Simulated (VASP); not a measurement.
# Si (P6_3/mmc) in VASP: a series of runs, part 2 of 3

VASP 6.6.1.

## Step 3: Single point, PBE

INCAR reads:

```
PREC = Accurate ; ENCUT = 520
EDIFF = 1E-6 ; ISMEAR = -1
SIGMA = 0.1 ; LREAL = F
LASPH = T ; NELM = 60
ALGO = Normal ; ISIF = 2
LWAVE = F ; LCHARG = T
GGA = PE ; LELF = T
LVHAR = T ; NBANDS = 11
```

KPOINTS reads:

```
regular mesh
0
Gamma
  16 16 8
```

POSCAR reads:

```
Si
1.0
    2.4317800000      0.0000000000      0.0000000000
   -1.2158900000      2.1059831700      0.0000000000
    0.0000000000      0.0000000000      4.1938334891
Si
2
Direct
    0.3333333333      0.6666666667      0.2500000000
    0.6666666667      0.3333333333      0.7500000000
```

Potentials or basis: VASP PAW PBE potentials, release 64 (Si).

The run is started by

```console
$ cat potpaw_PBE.64/Si/POTCAR > POTCAR
$ mpirun -np 1 vasp_std > vasp.out
```

OUTCAR:

```text
PREC = Accurate
   ENCUT = 520
   EDIFF = 1E-6
   ISMEAR = -1
   LREAL = F
   LASPH = T
   NELM = 60
   ISIF = 2
   GGA = PE

 ion  position               nearest neighbor table
   1  0.333  0.667  0.250-   2 2.52   2 2.52   2 2.52   2 2.52   2 2.52   2 2.52
   2  0.667  0.333  0.750-   1 2.52   1 2.52   1 2.52   1 2.52   1 2.52   1 2.52

  LATTYP: Found a hexagonal cell.
 ALAT       =     2.4317800000
 C/A-ratio  =     1.7245941200

  Lattice vectors:

 A1 = (   2.4317800000,   0.0000000000,   0.0000000000)
 A2 = (  -1.2158900000,   2.1059831700,   0.0000000000)
 A3 = (   0.0000000000,   0.0000000000,   4.1938334891)

Analysis of symmetry for initial positions (statically):
=====================================================================
 Subroutine PRICEL returns:
 Original cell was already a primitive cell.

 Routine SETGRP: Setting up the symmetry group for a
 hexagonal supercell.

 Subroutine GETGRP returns: Found 24 space group operations
 (whereof 12 operations were pure point group operations)
 out of a pool of 24 trial point group operations.

The static configuration has the point symmetry D_3d.
 The point group associated with its full space group is D_6h.

Analysis of symmetry for dynamics (positions and initial velocities):
=====================================================================
 Subroutine PRICEL returns:
 Original cell was already a primitive cell.

 Routine SETGRP: Setting up the symmetry group for a
 hexagonal supercell.

 Subroutine GETGRP returns: Found 24 space group operations
 (whereof 12 operations were pure point group operations)
 out of a pool of 24 trial point group operations.

The dynamic configuration has the point symmetry D_3d.
 The point group associated with its full space group is D_6h.

 Subroutine INISYM returns: Found 24 space group operations
 (whereof 12 operations are pure point group operations),
 and found     1 'primitive' translations

----------------------------------------------------------------------------------------

                                     Primitive cell

  volume of cell :      21.4778

  direct lattice vectors                    reciprocal lattice vectors
     2.431780000  0.000000000  0.000000000     0.411221410  0.237418801  0.000000000
    -1.215890000  2.105983170  0.000000000     0.000000000  0.474837603  0.000000000
     0.000000000  0.000000000  4.193833489     0.000000000  0.000000000  0.238445328

  length of vectors
     2.431780000  2.431779925  4.193833489     0.474837588  0.474837603  0.238445328

  position of ions in fractional coordinates (direct lattice)
     0.333333333  0.666666667  0.250000000
     0.666666667  0.333333333  0.750000000

  ion indices of the primitive-cell ions
   primitive index   ion index
                 1           1
                 2           2

----------------------------------------------------------------------------------------

 KPOINTS: regular mesh

Automatic generation of k-mesh.
 Grid dimensions read from file:
 generate k-points for:   16   16    8

 Generating k-lattice:

[... 23 lines left out ...]
  0.312500 -0.000000  0.000000      6.000000
[... 16 lines left out ...]
  0.187500  0.187500  0.000000      6.000000
  0.250000  0.187500  0.000000     12.000000
 [... further k-points ...]
   k-points           NKPTS =    150   k-points in BZ     NKDIM =    150   number of bands    NBANDS=     11
   number of dos      NEDOS =    301   number of ions     NIONS =      2
   total plane-waves  NPLWV =  10368
   dimension x,y,z NGX =    18 NGY =   18 NGZ =   32
   dimension x,y,z NGXF=    36 NGYF=   36 NGZF=   64
   ions per type =               2
   NGX,Y,Z   is equivalent  to a cutoff of  12.31, 12.31, 12.68 a.u.
   NGXF,Y,Z  is equivalent  to a cutoff of  24.61, 24.61, 25.37 a.u.
 SYSTEM =  unknown system
   PREC   = accura    normal or accurate (medium, high low for compatibility)
   ISTART =      0    job   : 0-new  1-cont  2-samecut
   ICHARG =      2    charge: 1-file 2-atom 10-const
   ISPIN  =      1    spin polarized calculation?
   LNONCOLLINEAR =      F non collinear calculations
   LSORBIT =      F    spin-orbit coupling
   LASPH  =      T    aspherical Exc in radial PAW
   ENCUT  =  520.0 eV  38.22 Ry    6.18 a.u.   4.52  4.52  7.80*2*pi/ulx,y,z
   NELM   =     60;   NELMIN=  2; NELMDL= -5     # of ELM steps
   EDIFF  = 0.1E-05   stopping-criterion for ELM
   LREAL  =      F    real-space projection
   EDIFFG = 0.1E-04   stopping-criterion for IOM
   NSW    =      0    number of steps for IOM
   IBRION =     -1    ionic relax: 0-MD 1-quasi-New 2-CG
   NFREE  =      0    steps in history (QN), initial steepest desc. (CG)
   ISIF   =      2    stress and relaxation
   ISYM   =      2    0-nonsym 1-usesym 2-fastsym
   POTIM  = 0.5000    time-step for ionic-motion
   TEBEG  =    0.0;   TEEND  =   0.0 temperature during run
   PSTRESS=    0.0 pullay stress
   NELECT =       8.0000    total number of electrons
   NUPDOWN=      -1.0000    fix difference up-down
   EMIN   =  10.00;   EMAX   =-10.00  energy-range for DOS
   EFERMI =   0.00;   METHOD = LEGACY
   ISMEAR =    -1;   SIGMA  =   0.10  broadening in eV -4-tet -1-fermi 0-gaus
   EFERMI_NEDOS =   21; number of points for ismear=-14 and -15
   IALGO  =     38    algorithm
   IMIX   =      4    mixing-type and parameters
     AMIX     =   0.40;   BMIX     =  1.00
     AMIX_MAG =   1.60;   BMIX_MAG =  1.00
  volume/ion in A,a.u.               =      10.74        72.47
  Fermi-wavevector in a.u.,A,eV,Ry     =   1.177899  2.225906 18.877348  1.387446
  Thomas-Fermi vector in A             =   2.314237
   LORBIT       =      0    0 simple, 1 ext, 2 COOP (PROOUT), +10 PAW based schemes
   GGA     = PE    functional components
   LHFCALC =     F    Hartree Fock is set to
   AEXX    =    0.0000 exact exchange contribution
   IVDW    =     0    specifies the selected vdW correction
   LEPSILON=     F    determine dielectric tensor
   LRPA    =     F    only Hartree local field effects (RPA)
 non-spin polarized calculation
  energy-cutoff  :      520.00
  volume of cell :       21.48
 maximum number of plane-waves:       604
   NGX =  9   NGY =  9   NGZ = 15

 number of electron       8.0000000 magnetization

 Free energy of the ion-electron system (eV)
  ---------------------------------------------------
  ext. energy  EPLUGINS =         0.00000000
  ---------------------------------------------------
  free energy    TOTEN  =        -9.01338874 eV

  energy without entropy =       -8.99605301  energy(sigma->0) =       -9.00472087

 E-fermi :  14.5653     XC(G=0): -12.4391

 val. band max:       14.5101671504   @ k =   0.3125  -0.0000   0.3750
 cond. band min:      14.6163744620   @ k =   0.1875   0.1875   0.1250
 fundamental gap:      0.1062073116
 Fermi energy:        14.5653068058

 k-point     1 :       0.0000    0.0000    0.0000
  band No.  band energies     occupation
      1      -2.9097      2.00000
      2       5.1034      2.00000
      3       5.2250      2.00000
      4      26.0465      0.00000
      5      26.3735      0.00000
      6      26.3735      0.00000
      7      26.6711      0.00000
      8      26.6711      0.00000
      9      27.9579      0.00000
     10      31.1413      0.00000
     11      31.9627      0.00000
[... 309 lines left out ...]
 k-point    24 :       0.2500    0.1875    0.0000
  band No.  band energies     occupation
      1       1.7545      2.00000
      2       9.2350      2.00000
      3       9.6429      2.00000
      4      11.8358      2.00000
      5      13.6263      1.99983
      6      19.0738      0.00000
      7      19.2984      0.00000
      8      21.3825      0.00000
      9      21.7007      0.00000
     10      29.7975      0.00000
     11      31.7928      0.00000

 [... further k-points ...]

------------------------ aborting loop because EDIFF is reached ----------------------------------------

  FORCE on cell =-STRESS in cart. coord.  units (eV):
  Direction    XX          YY          ZZ          XY          YZ          ZX
  --------------------------------------------------------------------------------------
  -------------------------------------------------------------------------------------
  Total        6.8521027      6.8521021      5.9903677     -0.0000000     -0.0000000      0.0000000
  in kB      511.1449611    511.1449191    446.8622881     -0.0000000     -0.0000000      0.0000000
  external PRESSURE =     489.7173894 kB  Pullay stress =       0.0000000 kB

 VOLUME and BASIS-vectors are now :
 -----------------------------------------------------------------------------
  energy-cutoff  :      520.00
  volume of cell :       21.48
      direct lattice vectors                 reciprocal lattice vectors
     2.431780000  0.000000000  0.000000000     0.411221410  0.237418801  0.000000000
    -1.215890000  2.105983170  0.000000000     0.000000000  0.474837603  0.000000000
     0.000000000  0.000000000  4.193833489     0.000000000  0.000000000  0.238445328

 POSITION                                       TOTAL-FORCE (eV/Angst)
 -----------------------------------------------------------------------------------
     -0.00000      1.40399      1.04846         0.000000     -0.000000      0.000000
      1.21589      0.70199      3.14538        -0.000000      0.000000      0.000000
 -----------------------------------------------------------------------------------
    total drift:                                0.000000     -0.000000     -0.000000

  FREE ENERGIE OF THE ION-ELECTRON SYSTEM (eV)
  ---------------------------------------------------
  free  energy   TOTEN  =        -9.0133887358 eV

  energy  without entropy=       -8.9960530050  energy(sigma->0) =       -9.00472087
```

OSZICAR:

```text
N       E                     dE             d eps       ncg     rms          rms(c)
DAV:   1     0.674802551748E+01    0.67480E+01   -0.36802E+03  3300   0.632E+02
DAV:   2    -0.873389339881E+01   -0.15482E+02   -0.14803E+02  4357   0.905E+01
DAV:   3    -0.908763407640E+01   -0.35374E+00   -0.35114E+00  4355   0.109E+01
DAV:   4    -0.908841484773E+01   -0.78077E-03   -0.78068E-03  4027   0.657E-01
DAV:   5    -0.908841661116E+01   -0.17634E-05   -0.17620E-05  4231   0.278E-02    0.675E+00
DAV:   6    -0.904160176326E+01    0.46815E-01   -0.68966E-03  3743   0.434E-01    0.378E+00
DAV:   7    -0.901365201081E+01    0.27950E-01   -0.14380E-02  3671   0.634E-01    0.219E-01
DAV:   8    -0.901339442615E+01    0.25758E-03   -0.19953E-04  4704   0.999E-02    0.380E-02
DAV:   9    -0.901338948086E+01    0.49453E-05   -0.63781E-06  3941   0.151E-02    0.339E-03
DAV:  10    -0.901338873584E+01    0.74502E-06   -0.38680E-07  2622   0.346E-03
   1 F= -.90133887E+01 E0= -.90047209E+01  d E =-.173357E-01
```

Wall time 13 s (1 thread of Intel Xeon Platinum 8488C (Sapphire Rapids), shared host); peak memory 0.14 GiB.

What came out:

- Free energy: -9.0134 eV
- Pressure: 49.0 GPa
- Band gap on the k mesh: none (metal or under the smearing width)

Stress tensor (GPa, compression positive):
```
51.11  0.00  0.00
 0.00 51.11  0.00
 0.00  0.00 44.69
```

Levels at points of the mesh, in eV from the Fermi level:
| k point | band 1 | band 2 | band 3 | band 4 | band 5 | band 6 | band 7 | band 8 | band 9 |
| --- | --- | --- | --- | --- | --- | --- | --- | --- | --- |
| (0.00, 0.00, 0.00) | -17.48 | -9.46 | -9.34 | 11.48 | 11.81 | 11.81 | 12.11 | 12.11 | 13.39 |
| (0.50, 0.00, 0.00) | -9.55 | -9.47 | -2.24 | -2.12 | -1.06 | -1.02 | 5.13 | 7.42 | 11.77 |
| (0.00, 0.00, 0.50) | -15.42 | -15.42 | 0.23 | 0.23 | 13.08 | 13.08 | 13.08 | 13.08 | 14.30 |
| (0.50, 0.00, 0.50) | -8.06 | -8.06 | -6.88 | -6.88 | 6.67 | 6.67 | 6.86 | 6.86 | 7.41 |

Caveat: the pressure on the cell as given is tens of GPa.

## Step 4: Single point, PBE

INCAR is that of step 3.

KPOINTS reads:

```
Automatic mesh
0
Gamma
  16 16 8
```

POSCAR reads:

```
Si
1.0
    2.4440000000      0.0000000000      0.0000000000
   -1.2220000000      2.1165660000      0.0000000000
    0.0000000000      0.0000000000      4.1520000000
Si
2
Direct
    0.3333333333      0.6666666667      0.2500000000
    0.6666666667      0.3333333333      0.7500000000
```

The run is started by

```console
$ cat potpaw_PBE.64/Si/POTCAR > POTCAR
$ mpirun -np 1 vasp_std > vasp.out
```

Run time: 13 s. Hardware: 1 thread of Intel Xeon Platinum 8488C (Sapphire Rapids), shared host; peak memory 0.14 GiB.

The run converged. Its results:

| Item | Value |
| --- | --- |
| Free energy | -9.0169 eV |
| Pressure | 48.9 GPa |
| Band gap on the k mesh | none (metal or under the smearing width) |

Stress tensor (GPa, compression positive):
```
48.52  0.00  0.00
 0.00 48.52  0.00
 0.00  0.00 49.73
```

Levels at points of the mesh, in eV from the Fermi level:
```csv
k point,band 2,band 3,band 4,band 5,band 6,band 7
"(0.00, 0.00, 0.00)",-9.25,-9.21,11.49,11.49,11.84,11.88
"(0.50, 0.00, 0.00)",-9.51,-2.24,-1.93,-1.00,-0.91,4.90
"(0.00, 0.00, 0.50)",-15.37,0.58,0.58,12.86,12.86,12.86
"(0.50, 0.00, 0.50)",-8.07,-6.92,-6.92,6.67,6.67,6.75
```

Caveat: the pressure on the cell as given is tens of GPa.

## Step 5: Single point, PBE

INCAR reads:

```
SYSTEM = Si
PREC     = Accurate       ! precision mode
ENCUT    = 520            ! plane-wave cutoff, eV
EDIFF    = 1E-7           ! SCF threshold, eV
ISMEAR   = -1             ! smearing method
SIGMA    = 0.1            ! smearing width, eV
LREAL    = .False.        ! projectors in reciprocal space
LASPH    = .True.         ! aspherical terms in the spheres
NELM     = 80             ! most SCF steps
ALGO     = Normal         ! electronic algorithm
ISIF     = 2              ! what is computed and relaxed
LWAVE    = .False.        ! write WAVECAR
LCHARG   = .False.        ! write CHGCAR
GGA      = PE             ! functional
NBANDS   = 11             ! bands
```

KPOINTS reads:

```
Automatic mesh
0
Gamma
  16 16 8
  0 0 0
```

POSCAR reads:

```
Si
1.0
    2.4562200000      0.0000000000      0.0000000000
   -1.2281100000      2.1271488300      0.0000000000
    0.0000000000      0.0000000000      4.1107893369
Si
2
Direct
    0.3333333333      0.6666666667      0.2500000000
    0.6666666667      0.3333333333      0.7500000000
```

The run is started by

```console
$ cat potpaw_PBE.64/Si/POTCAR > POTCAR
$ mpirun -np 1 vasp_std > vasp.out
```

Wall time 16 s (1 thread of Intel Xeon Platinum 8488C (Sapphire Rapids), shared host); peak memory 0.14 GiB.

The run converged. Its results:

| Item | Value |
| --- | --- |
| Free energy | -9.0108 eV |
| Pressure | 49.0 GPa |
| Band gap on the k mesh | none (metal or under the smearing width) |

Stress tensor (GPa, compression positive):
```
46.52  0.00  0.00
 0.00 46.52  0.00
 0.00  0.00 54.11
```

Levels at points of the mesh, in eV from the Fermi level:
| k point | band 2 | band 3 | band 4 | band 5 | band 6 | band 7 |
| --- | --- | --- | --- | --- | --- | --- |
| (0.00, 0.00, 0.00) | -9.16 | -8.96 | 11.17 | 11.17 | 11.64 | 11.64 |
| (0.50, 0.00, 0.00) | -9.56 | -2.25 | -1.75 | -0.99 | -0.77 | 4.66 |
| (0.00, 0.00, 0.50) | -15.32 | 0.94 | 0.94 | 12.62 | 12.62 | 12.62 |
| (0.50, 0.00, 0.50) | -8.10 | -6.96 | -6.96 | 6.47 | 6.47 | 6.81 |

Caveat: the pressure on the cell as given is tens of GPa.

[end of part 2 of 3]
